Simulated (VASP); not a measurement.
# ZnCo (P-6m2) in VASP: single point with PBEsol

Aim: the single point of ZnCo with PBEsol.

Everything below comes from runs of VASP 6.6.1. Logs are shortened: lines on timing, memory, paths and dates and some standing lists are left out, and cuts for length are marked.

## 1. The cell of the first run

The structure is hexagonal, space group P-6m2 (No. 187). Conventional cell: a = 2.607 Å, b = 2.607 Å, c = 4.172 Å, α = 90.00°, β = 90.00°, γ = 120.00°. Within 3.4 Å of Zn (site symmetry -6m2) lie 6 Co at 2.57 Å and 6 Zn at 2.61 Å. Within 3.4 Å of Co (site symmetry -6m2) lie 6 Zn at 2.57 Å and 6 Co at 2.61 Å.

## 2. Single point, PBEsol, collinear spin, ferromagnetic start

INCAR

```
  PREC = Accurate
  ENCUT = 600
  EDIFF = 1E-6
  ISMEAR = 0
  SIGMA = 0.1
  LREAL = F
  LASPH = T
  NELM = 200
  ALGO = Normal
  ISIF = 2
  LWAVE = F
  LCHARG = F
  ISPIN = 2
  MAGMOM = 0 3
  LORBIT = 11
  LMAXMIX = 4
  GGA = PS
  NBANDS = 22
  GGA_COMPAT = F
```

KPOINTS

```
Automatic mesh
0
Gamma
  9 9 4
```

POSCAR

```
ZnCo
1.0
    2.6072238118      0.0000000000      0.0000000000
   -1.3036119059      2.2579220543      0.0000000000
    0.0000000000      0.0000000000      4.1716830000
Zn Co
1 1
Direct
    0.6666666700      0.3333333300      0.0000000000
    0.0000000000      0.0000000000      0.5000000000
```

Potentials or basis: VASP PAW PBE potentials, release 64 (Zn, Co).

Started as:

```sh
> cat potpaw_PBE.64/Zn/POTCAR potpaw_PBE.64/Co/POTCAR > POTCAR
> mpirun -np 1 vasp_std > vasp.out
```

OUTCAR:

```text
PREC = Accurate
   ENCUT = 600
   EDIFF = 1E-6
   ISMEAR = 0
   LREAL = F
   LASPH = T
   NELM = 200
   ISIF = 2
   ISPIN = 2
   LORBIT = 11
   GGA = PS

 ion  position               nearest neighbor table
   1  0.667  0.333  0.000-   2 2.57   2 2.57   2 2.57   2 2.57   2 2.57   2 2.57
   2  0.000  0.000  0.500-   1 2.57   1 2.57   1 2.57   1 2.57   1 2.57   1 2.57

  LATTYP: Found a hexagonal cell.
 ALAT       =     2.6072238118
 C/A-ratio  =     1.6000479058

  Lattice vectors:

 A1 = (   2.6072238118,   0.0000000000,   0.0000000000)
 A2 = (  -1.3036119059,   2.2579220543,   0.0000000000)
 A3 = (   0.0000000000,   0.0000000000,   4.1716830000)

Analysis of symmetry for initial positions (statically):
=====================================================================
 Subroutine PRICEL returns:
 Original cell was already a primitive cell.

 Routine SETGRP: Setting up the symmetry group for a
 hexagonal supercell.

 Subroutine GETGRP returns: Found 12 space group operations
 (whereof 12 operations were pure point group operations)
 out of a pool of 24 trial point group operations.

The static configuration has the point symmetry D_3h.

Analysis of symmetry for dynamics (positions and initial velocities):
=====================================================================
 Subroutine PRICEL returns:
 Original cell was already a primitive cell.

 Routine SETGRP: Setting up the symmetry group for a
 hexagonal supercell.

 Subroutine GETGRP returns: Found 12 space group operations
 (whereof 12 operations were pure point group operations)
 out of a pool of 24 trial point group operations.

The dynamic configuration has the point symmetry D_3h.

Analysis of structural, dynamic, and magnetic symmetry:
=====================================================================
 Subroutine PRICEL returns:
 Original cell was already a primitive cell.

 Routine SETGRP: Setting up the symmetry group for a
 hexagonal supercell.

 Subroutine GETGRP returns: Found 12 space group operations
 (whereof 12 operations were pure point group operations)
 out of a pool of 24 trial point group operations.

The overall configuration has the point symmetry D_3h.

 Subroutine INISYM returns: Found 12 space group operations
 (whereof 12 operations are pure point group operations),
 and found     1 'primitive' translations

----------------------------------------------------------------------------------------

                                     Primitive cell

  volume of cell :      24.5583

  direct lattice vectors                    reciprocal lattice vectors
     2.607223812  0.000000000  0.000000000     0.383549734  0.221442542  0.000000000
    -1.303611906  2.257922054  0.000000000     0.000000000  0.442885085  0.000000000
     0.000000000  0.000000000  4.171683000     0.000000000  0.000000000  0.239711407

  length of vectors
     2.607223812  2.607223812  4.171683000     0.442885085  0.442885085  0.239711407

  position of ions in fractional coordinates (direct lattice)
     0.666666670  0.333333330  0.000000000
     0.000000000  0.000000000  0.500000000

  ion indices of the primitive-cell ions
   primitive index   ion index
                 1           1
                 2           2

----------------------------------------------------------------------------------------

 KPOINTS: Automatic mesh

Automatic generation of k-mesh.
 Grid dimensions read from file:
 generate k-points for:    9    9    4

 Generating k-lattice:

  Cartesian coordinates                     Fractional coordinates (reciprocal lattice)
     0.042616637  0.024604727  0.000000000     0.111111111 -0.000000000  0.000000000
     0.000000000  0.049209454  0.000000000     0.000000000  0.111111111  0.000000000
     0.000000000  0.000000000  0.059927852     0.000000000  0.000000000  0.250000000

  Length of vectors
     0.049209454  0.049209454  0.059927852

  Shift w.r.t. Gamma in fractional coordinates (k-lattice)
     0.000000000  0.000000000  0.000000000

 Subroutine IBZKPT returns following result:
 ===========================================

 Found     36 irreducible k-points:

 Following reciprocal coordinates:
            Coordinates               Weight
  0.000000  0.000000  0.000000      1.000000
  0.111111  0.000000  0.000000      6.000000
  0.222222  0.000000  0.000000      6.000000
  0.333333  0.000000  0.000000      6.000000
  0.444444  0.000000  0.000000      6.000000
  0.111111  0.111111  0.000000      6.000000
[... 16 lines left out ...]
  0.333333  0.222222  0.250000     24.000000
  0.333333  0.333333  0.250000      4.000000
 [... further k-points ...]
   k-points           NKPTS =     36   k-points in BZ     NKDIM =     36   number of bands    NBANDS=     22
   number of dos      NEDOS =    301   number of ions     NIONS =      2
   total plane-waves  NPLWV =  20736
   dimension x,y,z NGX =    24 NGY =   24 NGZ =   36
   dimension x,y,z NGXF=    48 NGYF=   48 NGZF=   72
   ions per type =               1   1
   NGX,Y,Z   is equivalent  to a cutoff of  15.30, 15.30, 14.35 a.u.
   NGXF,Y,Z  is equivalent  to a cutoff of  30.61, 30.61, 28.69 a.u.
 SYSTEM =  unknown system
   PREC   = accura    normal or accurate (medium, high low for compatibility)
   ISTART =      0    job   : 0-new  1-cont  2-samecut
   ICHARG =      2    charge: 1-file 2-atom 10-const
   ISPIN  =      2    spin polarized calculation?
   LNONCOLLINEAR =      F non collinear calculations
   LSORBIT =      F    spin-orbit coupling
   LASPH  =      T    aspherical Exc in radial PAW
   ENCUT  =  600.0 eV  44.10 Ry    6.64 a.u.   5.21  5.21  8.33*2*pi/ulx,y,z
   NELM   =    200;   NELMIN=  2; NELMDL= -5     # of ELM steps
   EDIFF  = 0.1E-05   stopping-criterion for ELM
   LREAL  =      F    real-space projection
   EDIFFG = 0.1E-04   stopping-criterion for IOM
   NSW    =      0    number of steps for IOM
   IBRION =     -1    ionic relax: 0-MD 1-quasi-New 2-CG
   NFREE  =      0    steps in history (QN), initial steepest desc. (CG)
   ISIF   =      2    stress and relaxation
   ISYM   =      2    0-nonsym 1-usesym 2-fastsym
   POTIM  = 0.5000    time-step for ionic-motion
   TEBEG  =    0.0;   TEEND  =   0.0 temperature during run
   PSTRESS=    0.0 pullay stress
   NELECT =      21.0000    total number of electrons
   NUPDOWN=      -1.0000    fix difference up-down
   EMIN   =  10.00;   EMAX   =-10.00  energy-range for DOS
   EFERMI =   0.00;   METHOD = LEGACY
   ISMEAR =     0;   SIGMA  =   0.10  broadening in eV -4-tet -1-fermi 0-gaus
   EFERMI_NEDOS =   21; number of points for ismear=-14 and -15
   IALGO  =     38    algorithm
   IMIX   =      4    mixing-type and parameters
     AMIX     =   0.40;   BMIX     =  1.00
     AMIX_MAG =   1.60;   BMIX_MAG =  1.00
  volume/ion in A,a.u.               =      12.28        82.86
  Fermi-wavevector in a.u.,A,eV,Ry     =   1.553871  2.936391 32.851489  2.414516
  Thomas-Fermi vector in A             =   2.658040
   LORBIT       =     11    0 simple, 1 ext, 2 COOP (PROOUT), +10 PAW based schemes
   GGA     = PS    functional components
   LHFCALC =     F    Hartree Fock is set to
   AEXX    =    0.0000 exact exchange contribution
   IVDW    =     0    specifies the selected vdW correction
   LEPSILON=     F    determine dielectric tensor
   LRPA    =     F    only Hartree local field effects (RPA)
 spin polarized calculation
 Gauss-broadening in eV      SIGMA  =   0.10
  energy-cutoff  :      600.00
  volume of cell :       24.56
 maximum number of plane-waves:       833
 NGX is ok and might be reduce to    24
   NGX = 11   NGY = 11   NGZ = 17

 number of electron      21.0000011 magnetization       1.0988332

 Free energy of the ion-electron system (eV)
  ---------------------------------------------------
  ext. energy  EPLUGINS =         0.00000000
  ---------------------------------------------------
  free energy    TOTEN  =        -9.22553079 eV

  energy without entropy =       -9.21283063  energy(sigma->0) =       -9.21918071

 E-fermi :   6.1620     XC(G=0): -12.8625

 val. band max:        6.1536232941   @ k =   0.2222   0.2222   0.5000
 cond. band min:       6.1639678732   @ k =   0.4444   0.0000   0.5000
 fundamental gap:      0.0103445791
 Fermi energy:         6.1620060939

 spin component 1

 k-point     1 :       0.0000    0.0000    0.0000
  band No.  band energies     occupation
      1      -4.0079      1.00000
      2      -1.7263      1.00000
      3      -1.2362      1.00000
      4      -1.2362      1.00000
      5      -0.6706      1.00000
      6      -0.6706      1.00000
[... 14 lines left out ...]
     21      33.7603      0.00000
     22      33.8560      0.00000

 k-point     2 :       0.1111    0.0000    0.0000
  band No.  band energies     occupation
      1      -3.6250      1.00000
      2      -1.6362      1.00000
      3      -1.2888      1.00000
      4      -1.1425      1.00000
      5      -0.8021      1.00000
      6      -0.6932      1.00000
[... 14 lines left out ...]
     21      31.0395      0.00000
     22      32.2604      0.00000

 k-point     3 :       0.2222    0.0000    0.0000
  band No.  band energies     occupation
      1      -2.5885      1.00000
      2      -1.4862      1.00000
      3      -1.2609      1.00000
      4      -1.0961      1.00000
      5      -0.8978      1.00000
      6      -0.7503      1.00000
[... 14 lines left out ...]
     21      31.2603      0.00000
     22      31.8233      0.00000
[... 476 lines left out ...]
 k-point    23 :       0.3333    0.2222    0.2500
  band No.  band energies     occupation
      1      -1.6238      1.00000
      2      -1.4708      1.00000
      3      -1.0878      1.00000
      4      -1.0118      1.00000
      5      -0.9042      1.00000
      6       2.8302      1.00000
[... 14 lines left out ...]
     21      32.1353      0.00000
     22      34.0660      0.00000

 k-point    24 :       0.3333    0.3333    0.2500
  band No.  band energies     occupation
      1      -1.3698      1.00000
      2      -1.3160      1.00000
      3      -1.2494      1.00000
      4      -1.2456      1.00000
      5      -0.9444      1.00000
      6       3.5227      1.00000
[... 14 lines left out ...]
     21      33.6957      0.00000
     22      35.0687      0.00000

 [... further k-points ...]

 spin component 2

 k-point     1 :       0.0000    0.0000    0.0000
  band No.  band energies     occupation
      1      -4.0527      1.00000
      2      -1.7447      1.00000
      3      -1.2514      1.00000
      4      -1.2514      1.00000
      5      -0.6817      1.00000
      6      -0.6817      1.00000
[... 14 lines left out ...]
     21      33.7733      0.00000
     22      33.7733      0.00000

 k-point     2 :       0.1111    0.0000    0.0000
  band No.  band energies     occupation
      1      -3.6687      1.00000
      2      -1.6555      1.00000
      3      -1.3039      1.00000
      4      -1.1573      1.00000
      5      -0.8157      1.00000
      6      -0.7035      1.00000
[... 14 lines left out ...]
     21      31.1707      0.00000
     22      32.3609      0.00000

 k-point     3 :       0.2222    0.0000    0.0000
  band No.  band energies     occupation
      1      -2.6257      1.00000
      2      -1.5050      1.00000
      3      -1.2784      1.00000
      4      -1.1115      1.00000
      5      -0.9116      1.00000
      6      -0.7585      1.00000
[... 14 lines left out ...]
     21      31.3074      0.00000
     22      31.8255      0.00000
[... 476 lines left out ...]
 k-point    23 :       0.3333    0.2222    0.2500
  band No.  band energies     occupation
      1      -1.6374      1.00000
      2      -1.4822      1.00000
      3      -1.0943      1.00000
      4      -1.0258      1.00000
      5      -0.9147      1.00000
      6       3.2529      1.00000
[... 14 lines left out ...]
     21      32.1470      0.00000
     22      34.0627      0.00000

 k-point    24 :       0.3333    0.3333    0.2500
  band No.  band energies     occupation
      1      -1.3772      1.00000
      2      -1.3214      1.00000
      3      -1.2666      1.00000
      4      -1.2619      1.00000
      5      -0.9533      1.00000
      6       4.3142      1.00000
[... 14 lines left out ...]
     21      33.6339      0.00000
     22      35.1948      0.00000

 [... further k-points ...]

------------------------ aborting loop because EDIFF is reached ----------------------------------------

  FORCE on cell =-STRESS in cart. coord.  units (eV):
  Direction    XX          YY          ZZ          XY          YZ          ZX
  --------------------------------------------------------------------------------------
  -------------------------------------------------------------------------------------
  Total       -1.3652030     -1.3652030     -1.3881313      0.0000000      0.0000000     -0.0000000
  in kB      -89.0654484    -89.0654484    -90.5612853      0.0000000      0.0000000     -0.0000000
  external PRESSURE =     -89.5640607 kB  Pullay stress =       0.0000000 kB

 VOLUME and BASIS-vectors are now :
 -----------------------------------------------------------------------------
  energy-cutoff  :      600.00
  volume of cell :       24.56
      direct lattice vectors                 reciprocal lattice vectors
     2.607223812  0.000000000  0.000000000     0.383549734  0.221442542  0.000000000
    -1.303611906  2.257922054  0.000000000     0.000000000  0.442885085  0.000000000
     0.000000000  0.000000000  4.171683000     0.000000000  0.000000000  0.239711407

 POSITION                                       TOTAL-FORCE (eV/Angst)
 -----------------------------------------------------------------------------------
      1.30361      0.75264      0.00000         0.000000     -0.000000      0.000000
      0.00000      0.00000      2.08584        -0.000000      0.000000      0.000000
 -----------------------------------------------------------------------------------
    total drift:                               -0.000001      0.000001      0.000000

  FREE ENERGIE OF THE ION-ELECTRON SYSTEM (eV)
  ---------------------------------------------------
  free  energy   TOTEN  =        -9.2255307926 eV

  energy  without entropy=       -9.2128306349  energy(sigma->0) =       -9.21918071

 total charge

# of ion       s       p       d       tot
------------------------------------------
    1        0.619   0.563   9.743  10.925
    2        0.418   0.428   7.285   8.131
--------------------------------------------------
tot          1.037   0.991  17.028  19.056

 magnetization (x)

# of ion       s       p       d       tot
------------------------------------------
    1       -0.013  -0.031  -0.005  -0.050
    2       -0.006  -0.024   1.226   1.196
--------------------------------------------------
tot         -0.020  -0.056   1.221   1.146
```

Run time: 1.7 min. Hardware: 1 thread of Intel Xeon 8481C, shared host; peak memory 0.19 GiB.

What came out:

| Item | Value |
| --- | --- |
| Free energy | -9.2255 eV |
| Pressure | -9.0 GPa |
| Net moment | 1.10 μB per cell |
| Site moments | Zn -0.05; Co +1.20 μB |
| Valence electrons inside the program's atomic spheres | Zn 10.93; Co 8.13 |

Stress tensor (GPa, compression positive):
```
-8.91  0.00  0.00
 0.00 -8.91  0.00
 0.00  0.00 -9.06
```

Caveat: the k points lie up to 0.38 Å⁻¹ apart; the PAW data sets were made with another functional, which shifts forces and pressure a little.
